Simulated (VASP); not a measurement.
# ZrHCl (P-6m2) in VASP: a series of runs

Runs on ZrHCl. Level: PBE. Tasks: relaxation of cell and atoms, single point.

All numbers are computed with VASP 6.6.1; they aren't measurements. Logs are shortened: lines on timing, memory, paths and dates and some standing lists are left out, and cuts for length are marked.

**1. The cell of the first run**

Symmetry: P-6m2, No. 187, hexagonal system. The conventional cell has a = 4.145 Å, b = 4.145 Å, c = 4.327 Å, α = 90.00°, β = 90.00°, γ = 120.00°. Within 3.3 Å of Zr (site symmetry -6m2) lie 3 H at 2.39 Å and 6 Cl at 3.23 Å. H (site symmetry -6m2) has 3 Zr at 2.39 Å and 6 Cl at 3.23 Å within 3.3 Å. Within 4.4 Å of Cl (site symmetry -6m2) lie 6 Zr at 3.23 Å and 6 H at 3.23 Å and 8 Cl at 4.14 to 4.33 Å.

The cell was generated, and may not be a known phase.

**2. Relaxation of cell and atoms, PBE**

File INCAR:

```
SYSTEM = ZrHCl
  ALGO = Normal
  EDIFF = 1E-7
  EDIFFG = -0.04
  ENCUT = 500
  GGA = PE
  GGA_COMPAT = .FALSE.
  IBRION = 2
  ISIF = 3
  ISMEAR = 0
  LASPH = .TRUE.
  LCHARG = .FALSE.
  LREAL = .FALSE.
  LWAVE = .FALSE.
  NELM = 120
  NELMIN = 4
  NSW = 90
  PREC = Accurate
  SIGMA = 0.1
```

File KPOINTS:

```
k-points
0
G
  6 6 4
  0 0 0
```

File POSCAR:

```
ZrHCl
1.0
    4.1446710200      0.0000000000      0.0000000000
   -2.0723355100      3.5893903900      0.0000000000
    0.0000000000      0.0000000000      4.3267651400
Zr H Cl
1 1 1
Direct
    0.6666666700      0.3333333300      0.5000000000
    0.0000000000      0.0000000000      0.5000000000
    0.3333333300      0.6666666700      0.0000000000
```

Potentials or basis: VASP PAW PBE potentials, release 64 (Zr_sv, H, Cl).

Launch:

```console
> cat potpaw_PBE.64/Zr_sv/POTCAR potpaw_PBE.64/H/POTCAR potpaw_PBE.64/Cl/POTCAR > POTCAR
> mpirun -np 1 vasp_std > vasp.out
```

OUTCAR:

```text
SYSTEM = ZrHCl
   EDIFF = 1E-7
   EDIFFG = -0.04
   ENCUT = 500
   GGA = PE
   IBRION = 2
   ISIF = 3
   ISMEAR = 0
   LASPH = .TRUE.
   LREAL = .FALSE.
   NELM = 120
   NELMIN = 4
   NSW = 90
   PREC = Accurate

 ion  position               nearest neighbor table
   1  0.667  0.333  0.500-   2 2.39   2 2.39   2 2.39   3 3.23   3 3.23   3 3.23   3 3.23   3 3.23
                             3 3.23
   2  0.000  0.000  0.500-   1 2.39   1 2.39   1 2.39
   3  0.333  0.667  0.000-   1 3.23   1 3.23   1 3.23   1 3.23   1 3.23   1 3.23

  LATTYP: Found a hexagonal cell.
 ALAT       =     4.1446710200
 C/A-ratio  =     1.0439345171

  Lattice vectors:

 A1 = (   4.1446710200,   0.0000000000,   0.0000000000)
 A2 = (  -2.0723355100,   3.5893903900,   0.0000000000)
 A3 = (   0.0000000000,   0.0000000000,   4.3267651400)

Analysis of symmetry for initial positions (statically):
=====================================================================
 Subroutine PRICEL returns:
 Original cell was already a primitive cell.

 Routine SETGRP: Setting up the symmetry group for a
 hexagonal supercell.

 Subroutine GETGRP returns: Found 12 space group operations
 (whereof 12 operations were pure point group operations)
 out of a pool of 24 trial point group operations.

The static configuration has the point symmetry D_3h.

Analysis of symmetry for dynamics (positions and initial velocities):
=====================================================================
 Subroutine PRICEL returns:
 Original cell was already a primitive cell.

 Routine SETGRP: Setting up the symmetry group for a
 hexagonal supercell.

 Subroutine GETGRP returns: Found 12 space group operations
 (whereof 12 operations were pure point group operations)
 out of a pool of 24 trial point group operations.

The dynamic configuration has the point symmetry D_3h.

 Subroutine INISYM returns: Found 12 space group operations
 (whereof 12 operations are pure point group operations),
 and found     1 'primitive' translations

----------------------------------------------------------------------------------------

                                     Primitive cell

  volume of cell :      64.3686

  direct lattice vectors                    reciprocal lattice vectors
     4.144671020  0.000000000  0.000000000     0.241273673  0.139299420  0.000000000
    -2.072335510  3.589390390  0.000000000     0.000000000  0.278598840  0.000000000
     0.000000000  0.000000000  4.326765140     0.000000000  0.000000000  0.231119547

  length of vectors
     4.144671020  4.144671017  4.326765140     0.278598840  0.278598840  0.231119547

[... 87 lines left out ...]
   TEBEG  =    0.0;   TEEND  =   0.0 temperature during run
   PSTRESS=    0.0 pullay stress
   NELECT =      20.0000    total number of electrons
   NUPDOWN=      -1.0000    fix difference up-down
   EMIN   =  10.00;   EMAX   =-10.00  energy-range for DOS
   EFERMI =   0.00;   METHOD = LEGACY
   ISMEAR =     0;   SIGMA  =   0.10  broadening in eV -4-tet -1-fermi 0-gaus
   EFERMI_NEDOS =   21; number of points for ismear=-14 and -15
   IALGO  =     38    algorithm
   IMIX   =      4    mixing-type and parameters
     AMIX     =   0.40;   BMIX     =  1.00
     AMIX_MAG =   1.60;   BMIX_MAG =  1.00
  volume/ion in A,a.u.               =      21.46       144.79
  Fermi-wavevector in a.u.,A,eV,Ry     =   1.108818  2.095362 16.728045  1.229477
  Thomas-Fermi vector in A             =   2.245350
   LORBIT       =      0    0 simple, 1 ext, 2 COOP (PROOUT), +10 PAW based schemes
   GGA     = PE    functional components
   LHFCALC =     F    Hartree Fock is set to
   AEXX    =    0.0000 exact exchange contribution
   IVDW    =     0    specifies the selected vdW correction
   LEPSILON=     F    determine dielectric tensor
   LRPA    =     F    only Hartree local field effects (RPA)
 conjugate gradient relaxation of ions
 non-spin polarized calculation
 Gauss-broadening in eV      SIGMA  =   0.10
  energy-cutoff  :      500.00
  volume of cell :       64.37
 maximum number of plane-waves:      1660
   NGX = 15   NGY = 15   NGZ = 15

--------------------------------------- Ionic step        1  -------------------------------------------

 number of electron      19.9999999 magnetization

 Free energy of the ion-electron system (eV)
  ---------------------------------------------------
  ext. energy  EPLUGINS =         0.00000000
  ---------------------------------------------------
  free energy    TOTEN  =       -13.56784654 eV

  energy without entropy =      -13.53052709  energy(sigma->0) =      -13.54918681

 E-fermi :   4.9068     XC(G=0):  -8.9480

 val. band max:        4.9047528397   @ k =   0.3333   0.3333   0.0000
 cond. band min:       4.9219113520   @ k =   0.1667   0.0000   0.2500
 fundamental gap:      0.0171585122
 Fermi energy:         4.9067850180

 k-point     1 :       0.0000    0.0000    0.0000
  band No.  band energies     occupation
      1     -45.8970      2.00000
      2     -23.9858      2.00000
      3     -23.7447      2.00000
      4     -23.7447      2.00000
      5     -12.0014      2.00000
      6      -0.2367      2.00000
      7      -0.1778      2.00000
      8       0.1848      2.00000
      9       0.1848      2.00000
     10       3.8934      2.00000
     11       5.0694      0.02148
     12       5.0694      0.02148
     13       5.5724      0.00000
     14       5.5724      0.00000
[... 442 lines left out ...]
  FREE ENERGIE OF THE ION-ELECTRON SYSTEM (eV)
  ---------------------------------------------------
  free  energy   TOTEN  =       -15.1640154037 eV

  energy  without entropy=      -15.1534683009  energy(sigma->0) =      -15.15874185

[... ionic steps 4 to 9 ...]

--------------------------------------- Ionic step       10  -------------------------------------------

 number of electron      19.9999998 magnetization

------------------------ aborting loop because EDIFF is reached ----------------------------------------
[... 69 lines left out ...]
--------------------------------------- Ionic step       12  -------------------------------------------

 number of electron      19.9999998 magnetization

 Free energy of the ion-electron system (eV)
  ---------------------------------------------------
  ext. energy  EPLUGINS =         0.00000000
  ---------------------------------------------------
  free energy    TOTEN  =       -15.37338709 eV

  energy without entropy =      -15.36562647  energy(sigma->0) =      -15.36950678

 E-fermi :   8.4136     XC(G=0): -10.5423

 val. band max:        8.4044823284   @ k =   0.3333   0.3333   0.2500
 cond. band min:       8.4164059554   @ k =   0.5000   0.0000   0.0000
 fundamental gap:      0.0119236270
 Fermi energy:         8.4135871765

 k-point     1 :       0.0000    0.0000    0.0000
  band No.  band energies     occupation
      1     -41.5866      2.00000
      2     -19.8936      2.00000
      3     -19.2742      2.00000
      4     -19.2742      2.00000
      5      -9.8597      2.00000
      6       1.2009      2.00000
      7       1.8177      2.00000
      8       3.8445      2.00000
      9       3.8445      2.00000
     10       8.5951      0.01028
     11       8.5996      0.00853
     12       8.5996      0.00853
     13      10.0801      0.00000
     14      10.0801      0.00000
[... 368 lines left out ...]
  FREE ENERGIE OF THE ION-ELECTRON SYSTEM (eV)
  ---------------------------------------------------
  free  energy   TOTEN  =       -15.3733870884 eV

  energy  without entropy=      -15.3656264705  energy(sigma->0) =      -15.36950678

 reached required accuracy - stopping structural energy minimisation
```

OSZICAR:

```text
N       E                     dE             d eps       ncg     rms          rms(c)
DAV:   1     0.140738834270E+03    0.14074E+03   -0.10031E+04   588   0.126E+03
DAV:   2    -0.424759367759E+01   -0.14499E+03   -0.14300E+03   726   0.306E+02
DAV:   3    -0.150177563721E+02   -0.10770E+02   -0.10727E+02  1140   0.717E+01
DAV:   4    -0.152449513410E+02   -0.22719E+00   -0.22699E+00   750   0.100E+01
[... 137 lines left out ...]
DAV:   4    -0.153733903466E+02    0.96430E-05   -0.66947E-05   742   0.618E-02    0.209E-02
DAV:   5    -0.153733876345E+02    0.27122E-05   -0.12363E-05   858   0.261E-02    0.740E-03
DAV:   6    -0.153733874058E+02    0.22864E-06   -0.63918E-07   774   0.646E-03    0.345E-03
DAV:   7    -0.153733871178E+02    0.28801E-06   -0.74771E-08   312   0.296E-03    0.541E-04
DAV:   8    -0.153733870884E+02    0.29414E-07   -0.91838E-09   294   0.109E-03
  12 F= -.15373387E+02 E0= -.15369507E+02  d E =-.370286E-03
```

CONTCAR:

```text
ZrHCl
   1.00000000000000
     3.3969896063132365    0.0000000000000000    0.0000000000000000
    -1.6984948031566183    2.9418792937685416   -0.0000000000000000
    -0.0000000000000000   -0.0000000000000000    4.4760689049360254
  Zr              H               Cl
     1     1     1
Direct
     0.6666666699999979    0.3333333300000021    0.5000000000000000
     0.0000000000000000    0.0000000000000000    0.5000000000000000
     0.3333333300000021    0.6666666699999979    0.0000000000000000

  0.00000000E+00  0.00000000E+00  0.00000000E+00
  0.00000000E+00  0.00000000E+00  0.00000000E+00
  0.00000000E+00  0.00000000E+00  0.00000000E+00
```

Run time: 2.4 min. Hardware: 1 thread of Intel Xeon 8481C, shared host; peak memory 0.19 GiB.

What came out:

```yaml
Free_energy: -15.3734 eV
Relaxed_volume: 14.91 Å³/atom
Relaxed_cell: a = 3.397 Å, b = 3.397 Å, c = 4.476 Å, α = 90.00°, β = 90.00°, γ = 120.00°
Space_group_after_relaxing_to_0.1_Å: P-6m2 (No. 187)
Energy_gained_by_relaxing: 601.8 meV/atom
Ionic_steps: 12
Pressure_after_relaxing: -0.1 GPa
Band_gap_on_the_k_mesh: zero (bands 10 and 11 overlap by 1.06 eV)
```

Step by step:
```csv
step,energy change (eV),largest force (eV/Å),pressure (GPa),volume (Å³)
1,0.0000,0.0000,-13.38,64.37
2,-1.3438,0.0000,-8.17,49.01
3,-1.5962,0.0000,-1.27,43.49
4,-1.6152,0.0000,3.05,41.38
5,-1.6162,0.0000,1.91,41.88
6,-1.7304,0.0000,3.67,41.99
7,-1.7541,0.0000,5.80,41.99
8,-1.7656,0.0000,4.89,42.01
9,-1.8018,0.0000,-1.01,45.45
10,-1.8052,0.0000,0.21,44.62
11,-1.8052,0.0000,0.13,44.68
12,-1.8055,0.0000,-0.10,44.73
```

Final structure:
```yaml
crystal:
  lattice:
    - [3.39699, 0.00000, 0.00000]
    - [-1.69849, 2.94188, 0.00000]
    - [0.00000, 0.00000, 4.47607]
  atoms:
    - { symbol: Zr, position: [0.66667, 0.33333, 0.50000] }
    - { symbol: H, position: [0.00000, 0.00000, 0.50000] }
    - { symbol: Cl, position: [0.33333, 0.66667, 0.00000] }
```

Caveat: the k points lie up to 0.36 Å⁻¹ apart in the final cell, too coarse for converged energies and pressures of a metal; the volume moved by over 15 % at a fixed basis, so the end points are rough.

**3. Single point, PBE**

This run uses another cell than the first one, of 14.92 Å³/atom.

File INCAR:

```
  PREC = Accurate
  ENCUT = 500
  EDIFF = 1E-6
  ISMEAR = 0
  SIGMA = 0.1
  LREAL = False
  LASPH = True
  NELM = 120
  ALGO = Normal
  ISIF = 2
  LWAVE = False
  LCHARG = False
  GGA = PE
  NBANDS = 17
  GGA_COMPAT = False
```

File KPOINTS:

```
regular mesh
0
Gamma
  18 18 10
```

File POSCAR:

```
ZrHCl
1.0
    3.3957742753      0.0000000000      0.0000000000
   -1.6978871376      2.9408267879      0.0000000000
    0.0000000000      0.0000000000      4.4806289873
Zr H Cl
1 1 1
Direct
    0.6666666667      0.3333333333      0.5000000000
    0.0000000000      0.0000000000      0.5000000000
    0.3333333333      0.6666666667      0.0000000000
```

Potentials or basis: VASP PAW PBE potentials, release 64 (Zr_sv, H, Cl).

Launch:

```console
> cat potpaw_PBE.64/Zr_sv/POTCAR potpaw_PBE.64/H/POTCAR potpaw_PBE.64/Cl/POTCAR > POTCAR
> mpirun -np 1 vasp_std > vasp.out
```

It took 3.6 min on 1 thread of Intel Xeon 8481C, shared host; peak memory 0.3 GiB.

The run converged. Its results:

| Quantity | Value |
| --- | --- |
| Free energy | -15.3509 eV |
| Pressure | 0.0 GPa |
| Band gap on the k mesh | zero (bands 10 and 11 overlap by 1.19 eV) |

Stress tensor (GPa, compression positive):
```
-0.04  0.00  0.00
 0.00 -0.04  0.00
 0.00  0.00  0.08
```

Levels at points of the mesh, in eV from the Fermi level:
```csv
k point,band 6,band 7,band 8,band 9,band 10,band 11,band 12,band 13,band 14,band 15
"(0.00, 0.00, 0.00)",-7.15,-6.52,-4.47,-4.47,0.25,0.25,0.26,1.73,1.73,4.80
"(0.50, 0.00, 0.00)",-8.03,-6.58,-5.39,-4.98,0.06,0.49,0.88,1.57,3.25,5.31
"(0.00, 0.00, 0.50)",-9.02,-4.68,-4.42,-4.42,-0.26,-0.26,1.77,1.77,2.42,3.17
"(0.50, 0.00, 0.50)",-7.40,-6.71,-5.80,-5.29,-0.10,0.64,2.27,2.64,3.25,4.88
```
